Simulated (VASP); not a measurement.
# GaCuSe2: what each functional gives, and what it costs, part 2 of 5

Aim: compute the gap of GaCuSe2 from the cheapest level upwards and hold each value against experiment. The start is a cell from a database of measured crystal structures.

VASP 6.6.1, plane waves and PAW; the level of theory is named at each step.

Still holding for the runs below: Spin-orbit coupling is off here; it would split degenerate levels, and it lifts a valence top of Se p states by about 0.1 eV.

So far, least gap on mesh and path (eV): step 2 (bands, level LDA) 0.121.

## 3. Bands with PBEsol

This step: PBEsol; plane waves and PAW (Ga_d, Cu, Se) (VASP 6.6.1).

PBEsol restores the gradient expansion of exchange and is tuned for the cells of solids.

The input, INCAR:

```
SYSTEM = GaCuSe2
PREC = Accurate
ENCUT = 400
EDIFF = 1E-06
NELM = 100
ISMEAR = 0
SIGMA = 0.02
LREAL = .FALSE.
ALGO = Normal
GGA = PS
NBANDS = 56
LASPH = .TRUE.
LORBIT = 11
LWAVE = .FALSE.
LCHARG = .FALSE.
KPAR = 8
```

The input, POSCAR:

```
GaCuSe2
1.0
   -2.8095500000      2.8095500000      5.5130000000
    2.8095500000     -2.8095500000      5.5130000000
    2.8095500000      2.8095500000     -5.5130000000
Ga Cu Se
2 2 4
Direct
    0.5000000000      0.5000000000      0.0000000000
    0.2500000000      0.7500000000      0.5000000000
    0.0000000000      0.0000000000      0.0000000000
    0.7500000000      0.2500000000      0.5000000000
    0.3750000000      0.3756200000      0.5006200000
    0.6243800000      0.1250000000      0.9993800000
    0.8750000000      0.8743800000      0.4993800000
    0.1256200000      0.6250000000      0.0006200000
```

The input, KPOINTS:

```
Automatic mesh
0
Gamma
4 4 4
0 0 0
```

The input, KPOINTS_OPT:

```
Line mode
12
Line-mode
Reciprocal
  0.00000000   0.00000000   0.00000000 GAMMA
  0.00000000   0.00000000   0.50000000 X

  0.00000000   0.00000000   0.50000000 X
 -0.12985765   0.12985765   0.50000000 Y

 -0.12985765   0.12985765   0.50000000 Y
 -0.31492883   0.31492883   0.31492883 S

 -0.31492883   0.31492883   0.31492883 S
  0.00000000   0.00000000   0.00000000 GAMMA

  0.00000000   0.00000000   0.00000000 GAMMA
  0.50000000   0.50000000  -0.50000000 Z

  0.50000000   0.50000000  -0.50000000 Z
  0.31492883   0.68507117  -0.31492883 S1

  0.31492883   0.68507117  -0.31492883 S1
  0.00000000   0.50000000   0.00000000 N

  0.00000000   0.50000000   0.00000000 N
  0.25000000   0.25000000   0.25000000 P

  0.25000000   0.25000000   0.25000000 P
  0.50000000   0.50000000  -0.12985765 Y1

  0.50000000   0.50000000  -0.12985765 Y1
  0.50000000   0.50000000  -0.50000000 Z

  0.00000000   0.00000000   0.50000000 X
  0.25000000   0.25000000   0.25000000 P
```

Potentials, in the order of the species: Ga_d, Cu and Se (PBE family, release 64).

On the command line:

```
$ mpirun -np 8 vasp_std
```

The program printed:

```text
[banner, memory and clock lines left out]
running    8 mpi-ranks, on    1 nodes
 distrk:  each k-point on    1 cores,    8 groups
 distr:  one band on    1 cores,    1 groups

 POSCAR found type information on POSCAR GaCuSe
 POSCAR found :  3 types and       8 ions
 [... a notice as in an earlier step ...]

 [... a notice as in an earlier step ...]

 LDA part: xc-table for (Slater+PW92), standard interpolation
 POSCAR, INCAR and KPOINTS ok, starting setup
 FFT: planning ... GRIDC
 FFT: planning ... GRID_SOFT
 FFT: planning ... GRID
 WAVECAR not read
 entering main loop
       N       E                     dE             d eps       ncg     rms          rms(c)
DAV:   1     0.654814675474E+03    0.65481E+03   -0.25370E+04  1624   0.144E+03
DAV:   2     0.837016303304E+02   -0.57111E+03   -0.52944E+03  1480   0.451E+02
DAV:   3    -0.288633899541E+02   -0.11257E+03   -0.10786E+03  1752   0.159E+02
DAV:   4    -0.360063745631E+02   -0.71430E+01   -0.70801E+01  1920   0.430E+01
DAV:   5    -0.362129032422E+02   -0.20653E+00   -0.20641E+00  1912   0.787E+00    0.127E+01
DAV:   6    -0.365947925055E+02   -0.38189E+00   -0.25972E+01  2040   0.744E+01    0.972E+00
DAV:   7    -0.343638025224E+02    0.22310E+01   -0.70228E+00  1976   0.553E+01    0.349E+00
DAV:   8    -0.344332945178E+02   -0.69492E-01   -0.18688E+00  2344   0.176E+01    0.275E+00
DAV:   9    -0.343617077527E+02    0.71587E-01   -0.82980E-01  1976   0.136E+01    0.817E-01
DAV:  10    -0.343498223432E+02    0.11885E-01   -0.57293E-02  2144   0.419E+00    0.128E-01
DAV:  11    -0.343509252366E+02   -0.11029E-02   -0.90432E-03  1928   0.388E-01    0.814E-02
DAV:  12    -0.343509575866E+02   -0.32350E-04   -0.29233E-04  2304   0.242E-01    0.516E-02
DAV:  13    -0.343509421914E+02    0.15395E-04   -0.10971E-04  2192   0.152E-01    0.164E-02
DAV:  14    -0.343509428250E+02   -0.63368E-06   -0.24897E-05  2288   0.506E-02    0.903E-03
DAV:  15    -0.343509429972E+02   -0.17219E-06   -0.18246E-06  1168   0.159E-02
   1 F= -.34350943E+02 E0= -.34350943E+02  d E =-.596962E-11
 Start KPOINTS_OPT (optional k-point list driver)
k-point batch [1-13\132]
       N       E                     dE             ncg
DAV:   1     0.540880428058E+04   -0.62758E+04     1600
DAV:   2    -0.195262025341E+04   -0.73614E+04     1496
DAV:   3    -0.340241813275E+04   -0.14498E+04     1696
DAV:   4    -0.349289580155E+04   -0.90478E+02     1904
DAV:   5    -0.349550432469E+04   -0.26085E+01     1784
DAV:   6    -0.349561323290E+04   -0.10891E+00     2152
DAV:   7    -0.349561557460E+04   -0.23417E-02     1936
DAV:   8    -0.349561564131E+04   -0.66708E-04     2216
DAV:   9    -0.349561564196E+04   -0.65088E-06     1256
[...]
k-point batch [131-132\132]
       N       E                     dE             ncg
DAV:   1     0.183146763152E+05   -0.24511E+04      248
DAV:   2     0.171997937355E+05   -0.11149E+04      232
DAV:   3     0.169715642660E+05   -0.22823E+03      256
DAV:   4     0.169576916897E+05   -0.13873E+02      296
DAV:   5     0.169572678203E+05   -0.42387E+00      272
DAV:   6     0.169572514015E+05   -0.16419E-01      304
DAV:   7     0.169572506117E+05   -0.78980E-03      320
DAV:   8     0.169572506037E+05   -0.79810E-05      312
DAV:   9     0.169572506035E+05   -0.26693E-06      216
```

Run time: 76 s. Hardware: 8 MPI ranks of Intel Xeon 6975P-C (Granite Rapids), shared host; peak memory 3.5 GiB.

Parts of OUTCAR (step 3):

```text
 Found     13 irreducible k-points:

   NELECT =      72.0000    total number of electrons

 E-fermi :   3.9722

 k-point     1 :       0.0000    0.0000    0.0000
  band No.  band energies     occupation
    ...
     32       2.2176      2.00000
     33       2.3225      2.00000
     34       3.7612      2.00000
     35       3.7612      2.00000
     36       3.8893      2.00000
     37       4.0670      0.00000
     38       5.7021      0.00000
     39       6.1220      0.00000
     40       7.8450      0.00000
     41       7.8450      0.00000
    ...

 k-point     2 :       0.2500    0.0000    0.0000
  band No.  band energies     occupation
    ...
     32       2.3666      2.00000
     33       2.4288      2.00000
     34       2.8017      2.00000
     35       3.2660      2.00000
     36       3.6425      2.00000
     37       5.4769      0.00000
     38       6.4189      0.00000
     39       6.6514      0.00000
     40       7.1675      0.00000
     41       7.3856      0.00000
    ...

  Total       -0.9216641     -0.9216641     -0.6774182      0.0000000     -0.0000000      0.0000000
  in kB       -8.4832393     -8.4832393     -6.2351363      0.0000000     -0.0000000      0.0000000
  external PRESSURE =      -7.7338716 kB  Pullay stress =       0.0000000 kB

 POSITION                                       TOTAL-FORCE (eV/Angst)
 -----------------------------------------------------------------------------------
      0.00000      0.00000      5.51300        -0.000000      0.000000     -0.000000
      2.80955     -0.00000      2.75650        -0.000000      0.000000     -0.000000
      0.00000      0.00000      0.00000        -0.000000      0.000000      0.000000
     -0.00000      2.80955      2.75650        -0.000000      0.000000      0.000000
      1.40826      1.40478      1.37825        -0.404727      0.000000     -0.000000
      1.40477      4.21084     -1.37825        -0.000000      0.404727      0.000000
      1.40129      1.40477      6.89125         0.404727      0.000000      0.000000
      1.40478     -1.40129      4.13475        -0.000000     -0.404727     -0.000000
 -----------------------------------------------------------------------------------
    total drift:                               -0.000005     -0.000005     -0.000007

  FREE ENERGIE OF THE ION-ELECTRON SYSTEM (eV)
  ---------------------------------------------------
  free  energy   TOTEN  =       -34.3509429972 eV

  energy  without entropy=      -34.3509429972  energy(sigma->0) =      -34.35094300

 total charge
# of ion       s       p       d       tot
------------------------------------------
    1        0.874   0.745  10.027  11.645
    2        0.874   0.745  10.027  11.645
    3        0.368   0.337   9.270   9.976
    4        0.368   0.337   9.270   9.976
    5        1.445   2.379   0.050   3.874
    6        1.445   2.379   0.050   3.874
    7        1.445   2.379   0.050   3.874
    8        1.445   2.379   0.050   3.874
--------------------------------------------------
tot          8.264  11.682  38.794  58.740

[... 9 parts as in an earlier step ...]

[... 5 further parts left out ...]
```

The PAW data sets were made with PBE, which is usual practice but a small mismatch for other functionals.

This step gave:

```yaml
free_energy_toten: -34.35 eV
fermi_energy: 3.972 eV
pressure: -0.7734 GPa
least_gap_on_mesh_and_path: 0.1777 eV
least_direct_gap_on_mesh_and_path: 0.1777 eV
```

The electronic bands at the labelled points (eV, zero at the valence-band top; v1 is the highest filled band, c1 the lowest empty one):

| point | v4 | v3 | v2 | v1 | c1 | c2 | c3 | c4 |
| --- | --- | --- | --- | --- | --- | --- | --- | --- |
| Γ | -1.57 | -0.13 | -0.13 | 0.00 | 0.18 | 1.81 | 2.23 | 3.96 |
| 0.45 of the way | -1.36 | -1.27 | -0.59 | -0.26 | 1.61 | 2.18 | 3.19 | 3.56 |
| X | -0.83 | -0.83 | -0.51 | -0.51 | 1.15 | 1.15 | 3.28 | 3.28 |
| 0.45 of the way | -0.84 | -0.84 | -0.56 | -0.56 | 1.22 | 1.22 | 3.42 | 3.42 |
| Y | -0.87 | -0.87 | -0.71 | -0.71 | 1.44 | 1.44 | 3.81 | 3.81 |
| 0.45 of the way | -1.21 | -1.07 | -0.77 | -0.67 | 1.88 | 1.96 | 2.91 | 3.60 |
| S | -1.44 | -1.23 | -0.75 | -0.57 | 1.94 | 2.41 | 2.45 | 3.39 |
| 0.45 of the way | -1.45 | -1.10 | -0.78 | -0.47 | 1.97 | 2.75 | 2.98 | 3.38 |
| Γ | -1.57 | -0.13 | -0.13 | 0.00 | 0.18 | 1.81 | 2.23 | 3.96 |
| 0.55 of the way | -1.46 | -0.97 | -0.59 | -0.59 | 1.72 | 1.95 | 2.40 | 2.63 |
| Z | -1.25 | -1.25 | -0.93 | -0.93 | 1.84 | 1.84 | 1.87 | 1.87 |
| 0.45 of the way | -1.31 | -1.09 | -0.99 | -0.82 | 1.78 | 2.07 | 2.10 | 2.31 |
| S1 | -1.44 | -1.23 | -0.75 | -0.57 | 1.94 | 2.41 | 2.45 | 3.39 |
| 0.45 of the way | -1.41 | -1.22 | -0.93 | -0.48 | 2.05 | 2.48 | 2.70 | 3.67 |
| N | -1.36 | -1.25 | -1.12 | -0.57 | 2.19 | 2.57 | 3.17 | 4.09 |
| 0.45 of the way | -1.18 | -1.12 | -0.82 | -0.73 | 1.76 | 2.21 | 3.13 | 3.86 |
| P | -0.87 | -0.87 | -0.69 | -0.69 | 1.61 | 1.61 | 2.99 | 2.99 |
| 0.55 of the way | -0.91 | -0.85 | -0.65 | -0.62 | 1.23 | 1.57 | 3.34 | 3.35 |
| Y1 | -0.87 | -0.87 | -0.71 | -0.71 | 1.44 | 1.44 | 3.81 | 3.81 |
| 0.55 of the way | -1.04 | -1.04 | -0.95 | -0.95 | 1.98 | 1.98 | 2.43 | 2.43 |
| Z | -1.25 | -1.25 | -0.93 | -0.93 | 1.84 | 1.84 | 1.87 | 1.87 |
| jump to X | -0.83 | -0.83 | -0.51 | -0.51 | 1.15 | 1.15 | 3.28 | 3.28 |
| 0.45 of the way | -0.84 | -0.84 | -0.60 | -0.60 | 1.34 | 1.34 | 3.18 | 3.18 |
| P | -0.87 | -0.87 | -0.69 | -0.69 | 1.61 | 1.61 | 2.99 | 2.99 |

Of the projections kept (Ga, Cu, Se), the largest for each band there; the rest of the weight can lie on other orbitals:

| point | v4 | v3 | v2 | v1 | c1 | c2 | c3 | c4 |
| --- | --- | --- | --- | --- | --- | --- | --- | --- |
| Γ | Cu 0.94 | Cu 0.54 | Cu 0.54 | Cu 0.55 | Se 0.49 | Ga 0.37 | Se 0.38 | Ga 0.61 |
| X | Cu 0.70 | Cu 0.70 | Cu 0.66 | Cu 0.66 | Ga 0.42 | Ga 0.42 | Se 0.34 | Se 0.34 |
| Y | Cu 0.71 | Cu 0.71 | Cu 0.70 | Cu 0.70 | Se 0.45 | Se 0.45 | Se 0.39 | Se 0.39 |
| S | Cu 0.87 | Cu 0.84 | Cu 0.68 | Cu 0.68 | Ga 0.46 | Se 0.51 | Se 0.45 | Se 0.42 |
| Γ | Cu 0.94 | Cu 0.54 | Cu 0.54 | Cu 0.55 | Se 0.49 | Ga 0.37 | Se 0.38 | Ga 0.61 |
| Z | Cu 0.75 | Cu 0.75 | Cu 0.75 | Cu 0.75 | Ga 0.42 | Ga 0.42 | Ga 0.38 | Ga 0.38 |

Force by atom:

| atom | x (eV/Å) | y (eV/Å) | z (eV/Å) | size |
| --- | --- | --- | --- | --- |
| Ga1 | 0.000 | 0.000 | 0.000 | 0.000 |
| Ga2 | 0.000 | 0.000 | 0.000 | 0.000 |
| Cu3 | 0.000 | 0.000 | 0.000 | 0.000 |
| Cu4 | 0.000 | 0.000 | 0.000 | 0.000 |
| Se5 | -0.405 | 0.000 | 0.000 | 0.405 |
| Se6 | 0.000 | 0.405 | 0.000 | 0.405 |
| Se7 | 0.405 | 0.000 | 0.000 | 0.405 |
| Se8 | 0.000 | -0.405 | 0.000 | 0.405 |

The gap is 0.18 eV, direct at Γ. Against LDA that is +0.06 eV; the cost is about the same. The gap lies -1.52 eV from the measured 1.70 eV.

## 4. Bands with PBE

This step: PBE; plane waves and PAW (Ga_d, Cu, Se) (VASP 6.6.1).

PBE, the usual starting point, adds the gradient of the density.

INCAR: that of step 3 with these lines changed.

```diff
@@ -9,3 +9,3 @@
 ALGO = Normal
-GGA = PS
+GGA = PE
 NBANDS = 56
```

POSCAR is that of step 3.

KPOINTS is that of step 3.

KPOINTS_OPT is that of step 3.

On the command line:

```
$ mpirun -np 8 vasp_std
```

The program printed:

```text
[banner, memory and clock lines left out]
running    8 mpi-ranks, on    1 nodes
[...]
[... a notice as in an earlier step ...]

 LDA part: xc-table for (Slater+PW92), standard interpolation
 POSCAR, INCAR and KPOINTS ok, starting setup
[...]
entering main loop
       N       E                     dE             d eps       ncg     rms          rms(c)
DAV:   1     0.658712813414E+03    0.65871E+03   -0.25426E+04  1640   0.144E+03
DAV:   2     0.867989569620E+02   -0.57191E+03   -0.53020E+03  1496   0.453E+02
DAV:   3    -0.253377962447E+02   -0.11214E+03   -0.10732E+03  1712   0.159E+02
DAV:   4    -0.323818755008E+02   -0.70441E+01   -0.69853E+01  1936   0.429E+01
[...]
DAV:  13    -0.310221380882E+02    0.45244E-05   -0.80857E-05  2160   0.130E-01    0.173E-02
DAV:  14    -0.310221364600E+02    0.16282E-05   -0.23232E-05  2192   0.650E-02    0.411E-03
DAV:  15    -0.310221372331E+02   -0.77309E-06   -0.47122E-06  1448   0.130E-02
   1 F= -.31022137E+02 E0= -.31022137E+02  d E =-.125001E-11
 Start KPOINTS_OPT (optional k-point list driver)
k-point batch [1-13\132]
       N       E                     dE             ncg
DAV:   1     0.556930324478E+04   -0.61153E+04     1600
DAV:   2    -0.181821128376E+04   -0.73875E+04     1496
DAV:   3    -0.327076071933E+04   -0.14525E+04     1712
DAV:   4    -0.336102848288E+04   -0.90268E+02     1896
[...]
DAV:   8    -0.336375502909E+04   -0.71516E-04     2136
DAV:   9    -0.336375503040E+04   -0.13129E-05     1344
DAV:  10    -0.336375503053E+04   -0.13046E-06     1064
[...]
k-point batch [131-132\132]
       N       E                     dE             ncg
DAV:   1     0.183373130337E+05   -0.24284E+04      248
DAV:   2     0.172194493828E+05   -0.11179E+04      232
DAV:   3     0.169916808928E+05   -0.22777E+03      264
DAV:   4     0.169779315294E+05   -0.13749E+02      288
DAV:   5     0.169775170237E+05   -0.41451E+00      272
DAV:   6     0.169775000580E+05   -0.16966E-01      328
DAV:   7     0.169774997670E+05   -0.29104E-03      296
DAV:   8     0.169774997585E+05   -0.84954E-05      336
DAV:   9     0.169774997584E+05   -0.78264E-07      192
```

Elapsed: 76 s, on 8 MPI ranks; peak memory 3.4 GiB; 9.9 min of CPU time.

OUTCAR, selected parts (step 4):

```text
  Total        2.9917037      2.9917037      3.1573224      0.0000000      0.0000000      0.0000000
  in kB       27.5364308     27.5364308     29.0608287      0.0000000      0.0000000      0.0000000
  external PRESSURE =      28.0445634 kB  Pullay stress =       0.0000000 kB

 POSITION                                       TOTAL-FORCE (eV/Angst)
 -----------------------------------------------------------------------------------
      0.00000      0.00000      5.51300        -0.000000     -0.000000      0.000000
      2.80955     -0.00000      2.75650        -0.000000     -0.000000     -0.000000
      0.00000      0.00000      0.00000         0.000000     -0.000000      0.000000
     -0.00000      2.80955      2.75650         0.000000     -0.000000      0.000000
      1.40826      1.40478      1.37825        -0.373434     -0.000000      0.000000
      1.40477      4.21084     -1.37825        -0.000000      0.373434     -0.000000
      1.40129      1.40477      6.89125         0.373434     -0.000000     -0.000000
      1.40478     -1.40129      4.13475        -0.000000     -0.373434      0.000000
 -----------------------------------------------------------------------------------
    total drift:                               -0.000013     -0.000013     -0.000018

  FREE ENERGIE OF THE ION-ELECTRON SYSTEM (eV)
  ---------------------------------------------------
  free  energy   TOTEN  =       -31.0221372331 eV

  energy  without entropy=      -31.0221372331  energy(sigma->0) =      -31.02213723

[... 2 parts as in an earlier step ...]

[... 1 further part left out ...]
[key lines of the parts left out:]
E-fermi :   4.2007
```

At this level the cell is under a pressure of 2.8 GPa, so at these settings it is away from equilibrium.

The electronic bands at the labelled points (eV, zero at the valence-band top; v1 is the highest filled band, c1 the lowest empty one):

| point | v4 | v3 | v2 | v1 | c1 | c2 | c3 | c4 |
| --- | --- | --- | --- | --- | --- | --- | --- | --- |
| Γ | -1.53 | -0.13 | -0.13 | 0.00 | 0.25 | 1.91 | 2.28 | 4.00 |
| 0.45 of the way | -1.33 | -1.24 | -0.57 | -0.26 | 1.64 | 2.24 | 3.24 | 3.63 |
| X | -0.82 | -0.82 | -0.50 | -0.50 | 1.20 | 1.20 | 3.34 | 3.34 |
| 0.45 of the way | -0.83 | -0.83 | -0.55 | -0.55 | 1.26 | 1.26 | 3.48 | 3.48 |
| Y | -0.86 | -0.86 | -0.70 | -0.70 | 1.48 | 1.48 | 3.86 | 3.86 |
| 0.45 of the way | -1.19 | -1.05 | -0.75 | -0.66 | 1.91 | 1.99 | 2.99 | 3.66 |
| S | -1.41 | -1.20 | -0.74 | -0.56 | 1.98 | 2.42 | 2.52 | 3.47 |
| 0.45 of the way | -1.42 | -1.07 | -0.77 | -0.46 | 1.99 | 2.77 | 3.06 | 3.46 |
| Γ | -1.53 | -0.13 | -0.13 | 0.00 | 0.25 | 1.91 | 2.28 | 4.00 |
| 0.55 of the way | -1.44 | -0.94 | -0.57 | -0.57 | 1.74 | 2.02 | 2.47 | 2.71 |
| Z | -1.23 | -1.23 | -0.91 | -0.91 | 1.88 | 1.88 | 1.97 | 1.97 |
| 0.45 of the way | -1.28 | -1.06 | -0.97 | -0.81 | 1.84 | 2.10 | 2.18 | 2.40 |
| S1 | -1.41 | -1.20 | -0.74 | -0.56 | 1.98 | 2.42 | 2.52 | 3.47 |
| 0.45 of the way | -1.39 | -1.19 | -0.92 | -0.47 | 2.07 | 2.51 | 2.78 | 3.73 |
| N | -1.34 | -1.22 | -1.10 | -0.56 | 2.21 | 2.60 | 3.24 | 4.15 |
| 0.45 of the way | -1.16 | -1.10 | -0.80 | -0.72 | 1.79 | 2.24 | 3.20 | 3.92 |
| P | -0.85 | -0.85 | -0.68 | -0.68 | 1.64 | 1.64 | 3.06 | 3.06 |
| 0.55 of the way | -0.89 | -0.84 | -0.64 | -0.61 | 1.27 | 1.60 | 3.40 | 3.41 |
| Y1 | -0.86 | -0.86 | -0.70 | -0.70 | 1.48 | 1.48 | 3.86 | 3.86 |
| 0.55 of the way | -1.02 | -1.02 | -0.93 | -0.93 | 2.01 | 2.01 | 2.51 | 2.51 |
| Z | -1.23 | -1.23 | -0.91 | -0.91 | 1.88 | 1.88 | 1.97 | 1.97 |
| jump to X | -0.82 | -0.82 | -0.50 | -0.50 | 1.20 | 1.20 | 3.34 | 3.34 |
| 0.45 of the way | -0.83 | -0.83 | -0.59 | -0.59 | 1.38 | 1.38 | 3.24 | 3.24 |
| P | -0.85 | -0.85 | -0.68 | -0.68 | 1.64 | 1.64 | 3.06 | 3.06 |

Of the projections kept (Ga, Cu, Se), the largest for each band there; the rest of the weight can lie on other orbitals:

| point | v4 | v3 | v2 | v1 | c1 | c2 | c3 | c4 |
| --- | --- | --- | --- | --- | --- | --- | --- | --- |
| Γ | Cu 0.94 | Cu 0.55 | Cu 0.55 | Cu 0.56 | Se 0.48 | Ga 0.37 | Se 0.39 | Ga 0.61 |
| X | Cu 0.71 | Cu 0.71 | Cu 0.66 | Cu 0.66 | Ga 0.42 | Ga 0.42 | Se 0.34 | Se 0.34 |
| Y | Cu 0.72 | Cu 0.72 | Cu 0.70 | Cu 0.70 | Se 0.45 | Se 0.45 | Se 0.39 | Se 0.39 |
| S | Cu 0.87 | Cu 0.84 | Cu 0.69 | Cu 0.68 | Ga 0.45 | Se 0.51 | Ga 0.43 | Se 0.42 |
| Γ | Cu 0.94 | Cu 0.55 | Cu 0.55 | Cu 0.56 | Se 0.48 | Ga 0.37 | Se 0.39 | Ga 0.61 |
| Z | Cu 0.75 | Cu 0.75 | Cu 0.76 | Cu 0.76 | Ga 0.41 | Ga 0.41 | Ga 0.39 | Ga 0.39 |

The gap is 0.25 eV, direct at Γ. Against LDA that is +0.13 eV; the cost is about the same. The gap lies -1.45 eV from the measured 1.70 eV.

(Part 2 of 5 ends here.)

[Lines on the potential files, build, host, timing and source positions are cut from VASP's logs without a mark.]

[Logs are printed without paths, hosts, clocks, repeated set-up lines and the standing remarks that a program may print on its own settings, such as how far it seeks lower states.]

[Hosts, paths, dates, database ids (printed as entryN), source tags and the programs' standing remarks are cut or masked in the printed files.]

[A measured line is paired with the nearest computed mode of its activity, which favours agreement.]

[In band tables of VASP the shares of atoms and orbitals are scaled to a sum of 1 inside the atoms' spheres.]
